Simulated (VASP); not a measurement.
# SrTl (Pm-3m) in VASP: elastic constants with PBEsol

Aim: the elastic constants of SrTl with PBEsol.

Everything below comes from runs of VASP 6.6.1. Logs are shortened: lines on timing, memory, paths and dates and some standing lists are left out, and cuts for length are marked.

## (1) The cell of the first run

The structure is cubic, space group Pm-3m (No. 221). The conventional cell has a = 4.019 Å, b = 4.019 Å, c = 4.019 Å, α = 90.00°, β = 90.00°, γ = 90.00°. Sr (site symmetry m-3m) has 8 Tl at 3.48 Å and 6 Sr at 4.02 Å within 4.6 Å. Tl (site symmetry m-3m) has 8 Sr at 3.48 Å and 6 Tl at 4.02 Å within 4.6 Å.

## (2) Elastic constants, PBEsol

Contents of INCAR:

```
PREC     = Accurate       # precision mode
ENCUT    = 500            # plane-wave cutoff, eV
EDIFF    = 1E-8           # SCF threshold, eV
ISMEAR   = -1             # smearing method
SIGMA    = 0.1            # smearing width, eV
LREAL    = F              # projectors in reciprocal space
LASPH    = T              # aspherical terms in the spheres
NELM     = 120            # most SCF steps
ALGO     = Normal         # electronic algorithm
ISIF     = 3              # what is computed and relaxed
LWAVE    = F              # write WAVECAR
LCHARG   = T              # write CHGCAR
GGA      = PS             # functional
NBANDS   = 18             # bands
IBRION   = 6              # ionic algorithm
NFREE    = 2            
POTIM    = 0.015          # step
NSW      = 1              # ionic steps
GGA_COMPAT= F
```

Contents of KPOINTS:

```
regular mesh
0
Gamma
  12 12 12
```

Contents of POSCAR:

```
SrTl
1.0
    4.0189789301      0.0000000000      0.0000000000
    0.0000000000      4.0189789301      0.0000000000
    0.0000000000      0.0000000000      4.0189789301
Sr Tl
1 1
Direct
    0.0000000000      0.0000000000      0.0000000000
    0.5000000000      0.5000000000      0.5000000000
```

Potentials or basis: VASP PAW PBE potentials, release 64 (Sr_sv, Tl_d).

On the command line:

```sh
> cat potpaw_PBE.64/Sr_sv/POTCAR potpaw_PBE.64/Tl_d/POTCAR > POTCAR
> mpirun -np 1 vasp_std > vasp.out
```

OUTCAR:

```text
PREC = Accurate
   ENCUT = 500
   EDIFF = 1E-8
   ISMEAR = -1
   LREAL = F
   LASPH = T
   NELM = 120
   ISIF = 3
   GGA = PS
   IBRION = 6
   NFREE = 2
   POTIM = 0.015
   NSW = 1

 ion  position               nearest neighbor table
   1  0.000  0.000  0.000-   2 3.48   2 3.48   2 3.48   2 3.48   2 3.48   2 3.48   2 3.48   2 3.48

   2  0.500  0.500  0.500-   1 3.48   1 3.48   1 3.48   1 3.48   1 3.48   1 3.48   1 3.48   1 3.48

  LATTYP: Found a simple cubic cell.
 ALAT       =     4.0189789301

  Lattice vectors:

 A1 = (   4.0189789301,   0.0000000000,   0.0000000000)
 A2 = (   0.0000000000,   4.0189789301,   0.0000000000)
 A3 = (   0.0000000000,   0.0000000000,   4.0189789301)

Analysis of symmetry for initial positions (statically):
=====================================================================
 Subroutine PRICEL returns:
 Original cell was already a primitive cell.

 Routine SETGRP: Setting up the symmetry group for a
 simple cubic supercell.

 Subroutine GETGRP returns: Found 48 space group operations
 (whereof 48 operations were pure point group operations)
 out of a pool of 48 trial point group operations.

The static configuration has the point symmetry O_h .

Analysis of symmetry for dynamics (positions and initial velocities):
=====================================================================
 Subroutine PRICEL returns:
 Original cell was already a primitive cell.

 Routine SETGRP: Setting up the symmetry group for a
 simple cubic supercell.

 Subroutine GETGRP returns: Found 48 space group operations
 (whereof 48 operations were pure point group operations)
 out of a pool of 48 trial point group operations.

The dynamic configuration has the point symmetry O_h .

 Subroutine INISYM returns: Found 48 space group operations
 (whereof 48 operations are pure point group operations),
 and found     1 'primitive' translations

----------------------------------------------------------------------------------------

                                     Primitive cell

  volume of cell :      64.9153

  direct lattice vectors                    reciprocal lattice vectors
     4.018978930  0.000000000  0.000000000     0.248819418  0.000000000  0.000000000
     0.000000000  4.018978930  0.000000000     0.000000000  0.248819418  0.000000000
     0.000000000  0.000000000  4.018978930     0.000000000  0.000000000  0.248819418

  length of vectors
     4.018978930  4.018978930  4.018978930     0.248819418  0.248819418  0.248819418

  position of ions in fractional coordinates (direct lattice)
     0.000000000  0.000000000  0.000000000
     0.500000000  0.500000000  0.500000000

  ion indices of the primitive-cell ions
   primitive index   ion index
                 1           1
                 2           2

----------------------------------------------------------------------------------------

 KPOINTS: regular mesh

Automatic generation of k-mesh.
 Grid dimensions read from file:
 generate k-points for:   12   12   12

 Generating k-lattice:

  Cartesian coordinates                     Fractional coordinates (reciprocal lattice)
[... 102 lines left out ...]

 Free energy of the ion-electron system (eV)
  ---------------------------------------------------
  ext. energy  EPLUGINS =         0.00000000
  ---------------------------------------------------
  free energy    TOTEN  =        -5.43060418 eV

  energy without entropy =       -5.38880270  energy(sigma->0) =       -5.40970344

------------------------ aborting loop because EDIFF is reached ----------------------------------------

  FORCE on cell =-STRESS in cart. coord.  units (eV):
  Direction    XX          YY          ZZ          XY          YZ          ZX
  --------------------------------------------------------------------------------------
  -------------------------------------------------------------------------------------
  Total        0.0142328      0.0142328      0.0142328      0.0000000      0.0000000     -0.0000000
  in kB        0.3512802      0.3512802      0.3512802      0.0000000      0.0000000     -0.0000000
  external PRESSURE =       0.3512802 kB  Pullay stress =       0.0000000 kB
[... 89 lines left out ...]
  FREE ENERGIE OF THE ION-ELECTRON SYSTEM (eV)
  ---------------------------------------------------
  free  energy   TOTEN  =        -5.4283938428 eV

  energy  without entropy=       -5.3873801429  energy(sigma->0) =       -5.40788699

[... ionic steps 4 to 14 ...]

--------------------------------------- Ionic step       15  -------------------------------------------

 number of electron      23.0000010 magnetization

------------------------ aborting loop because EDIFF is reached ----------------------------------------
[... 67 lines left out ...]
--------------------------------------- Ionic step       17  -------------------------------------------

 number of electron      23.0000006 magnetization

 Free energy of the ion-electron system (eV)
  ---------------------------------------------------
  ext. energy  EPLUGINS =         0.00000000
  ---------------------------------------------------
  free energy    TOTEN  =        -5.43037776 eV

  energy without entropy =       -5.38857223  energy(sigma->0) =       -5.40947500

 E-fermi :   4.3873     XC(G=0):  -9.4933

 val. band max:        4.3503714826   @ k =   0.2500   0.2500   0.2500
 cond. band min:       4.3977936752   @ k =   0.3333   0.3333   0.3333
 fundamental gap:      0.0474221926
 Fermi energy:         4.3873149132

 k-point     1 :       0.0000    0.0000    0.0000
  band No.  band energies     occupation
      1     -31.3094      2.00000
      2     -13.2806      2.00000
      3     -13.2806      2.00000
      4     -13.2805      2.00000
      5      -7.0516      2.00000
      6      -7.0516      2.00000
[... 481 lines left out ...]
      5      -7.0239      2.00000
      6      -6.9804      2.00000
[... 10 lines left out ...]
     17      10.0258      0.00000
     18      10.6654      0.00000

 [... further k-points ...]

------------------------ aborting loop because EDIFF is reached ----------------------------------------

  FORCE on cell =-STRESS in cart. coord.  units (eV):
  Direction    XX          YY          ZZ          XY          YZ          ZX
  --------------------------------------------------------------------------------------
  -------------------------------------------------------------------------------------
  Total        0.0146223      0.0150906      0.0150906      0.0000000      0.0000000     -0.0000000
  in kB        0.3608933      0.3724515      0.3724515      0.0000000      0.0000000     -0.0000000
  external PRESSURE =       0.3685987 kB  Pullay stress =       0.0000000 kB
[... 17 lines left out ...]
  FREE ENERGIE OF THE ION-ELECTRON SYSTEM (eV)
  ---------------------------------------------------
  free  energy   TOTEN  =        -5.4303777604 eV

  energy  without entropy=       -5.3885722305  energy(sigma->0) =       -5.40947500

 INTERNAL STRAIN TENSORS FROM STRAINED CELLS
 ============================================

 INTERNAL STRAIN TENSOR FOR ION    1 for displacements in x,y,z  (eV/Angst):
          X           Y           Z          XY          YZ          ZX
  --------------------------------------------------------------------------------
  x     0.00000     0.00000     0.00000     0.00000     0.00000    -0.00000
  y     0.00000     0.00000     0.00000     0.00000     0.00000     0.00000
  z     0.00000     0.00000     0.00000     0.00000     0.00000     0.00000

 INTERNAL STRAIN TENSORS FROM DISPLACED ATOMS
 ============================================

 INTERNAL STRAIN TENSOR FOR ION    1 for displacements in x,y,z  (eV/Angst):
          X           Y           Z          XY          YZ          ZX
  --------------------------------------------------------------------------------
  x     0.00000     0.00000     0.00000     0.00000     0.00000     0.00000
  y     0.00000     0.00000     0.00000     0.00000     0.00000     0.00000
  z     0.00000     0.00000     0.00000     0.00000     0.00000     0.00000

 INTERNAL STRAIN TENSOR FOR ION    2 for displacements in x,y,z  (eV/Angst):
          X           Y           Z          XY          YZ          ZX
  --------------------------------------------------------------------------------
  x     0.00000     0.00000     0.00000     0.00000     0.00000     0.00000
  y     0.00000     0.00000     0.00000     0.00000     0.00000     0.00000
  z     0.00000     0.00000     0.00000     0.00000     0.00000     0.00000

 Eigenvectors and eigenvalues of the dynamical matrix
 ----------------------------------------------------

   1 f  =    2.808952 THz    17.649168 2PiTHz   93.696564 cm-1    11.616888 meV
             X         Y         Z           dx          dy          dz
      0.000000  0.000000  0.000000     0.000000    0.835837   -0.000000
      2.009489  2.009489  2.009489     0.000000   -0.548977    0.000000
[... 21 lines left out ...]
   6 f/i=    0.004004 THz     0.025156 2PiTHz    0.133550 cm-1     0.016558 meV
             X         Y         Z           dx          dy          dz
      0.000000  0.000000  0.000000     0.548977   -0.000000   -0.000000
      2.009489  2.009489  2.009489     0.835837    0.000000    0.000000

--------------------------------------------------------------------------------------------------------

 ELASTIC MODULI CONTR FROM IONIC RELAXATION (kBar)
 Direction    XX          YY          ZZ          XY          YZ          ZX
 --------------------------------------------------------------------------------
 XX           0.0000      0.0000      0.0000      0.0000      0.0000      0.0000
 YY           0.0000      0.0000      0.0000      0.0000      0.0000      0.0000
 ZZ           0.0000      0.0000      0.0000      0.0000      0.0000      0.0000
 XY           0.0000      0.0000      0.0000      0.0000      0.0000      0.0000
 YZ           0.0000      0.0000      0.0000      0.0000      0.0000      0.0000
 ZX           0.0000      0.0000      0.0000      0.0000      0.0000      0.0000
 --------------------------------------------------------------------------------

 TOTAL ELASTIC MODULI (kBar)
 Direction    XX          YY          ZZ          XY          YZ          ZX
 --------------------------------------------------------------------------------
 XX         419.7832    242.3329    242.3329      0.0000     -0.0000      0.0000
 YY         242.3329    419.7832    242.3329      0.0000      0.0000      0.0000
 ZZ         242.3329    242.3329    419.7832      0.0000      0.0000      0.0000
 XY           0.0000      0.0000      0.0000    262.8970      0.0000      0.0000
 YZ          -0.0000      0.0000      0.0000      0.0000    262.8970      0.0000
 ZX           0.0000      0.0000      0.0000      0.0000      0.0000    262.8970
 --------------------------------------------------------------------------------
```

Wall time 50 min (1 thread of Oxide Virtual Turin-like, shared host); peak memory 0.91 GiB.

What came out:

| Quantity | Value |
| --- | --- |
| Elastic constants C11, C12, C44 | 42, 24, 26 GPa |
| Voigt bulk modulus | 30 GPa |
| Highest phonon frequency at Γ | 94 cm⁻¹ |

Phonon frequencies in cm⁻¹ (negative: imaginary):
```
              q point     frequencies
(0.000, 0.000, 0.000)  0 0 0 94 94 94
```

Elastic tensor in Voigt notation (GPa, in the Cartesian axes of the cell as first typed):
```
42 24 24  0  0  0
24 42 24  0  0  0
24 24 42  0  0  0
 0  0  0 26  0  0
 0  0  0  0 26  0
 0  0  0  0  0 26
```

Clamped-ion elastic tensor (GPa):
```
42 24 24  0  0  0
24 42 24  0  0  0
24 24 42  0  0  0
 0  0  0 26  0  0
 0  0  0  0 26  0
 0  0  0  0  0 26
```

Caveat: the PAW data sets were made with another functional, which shifts forces and pressure a little; spin-orbit coupling is left out, which moves the levels of the heavy elements.
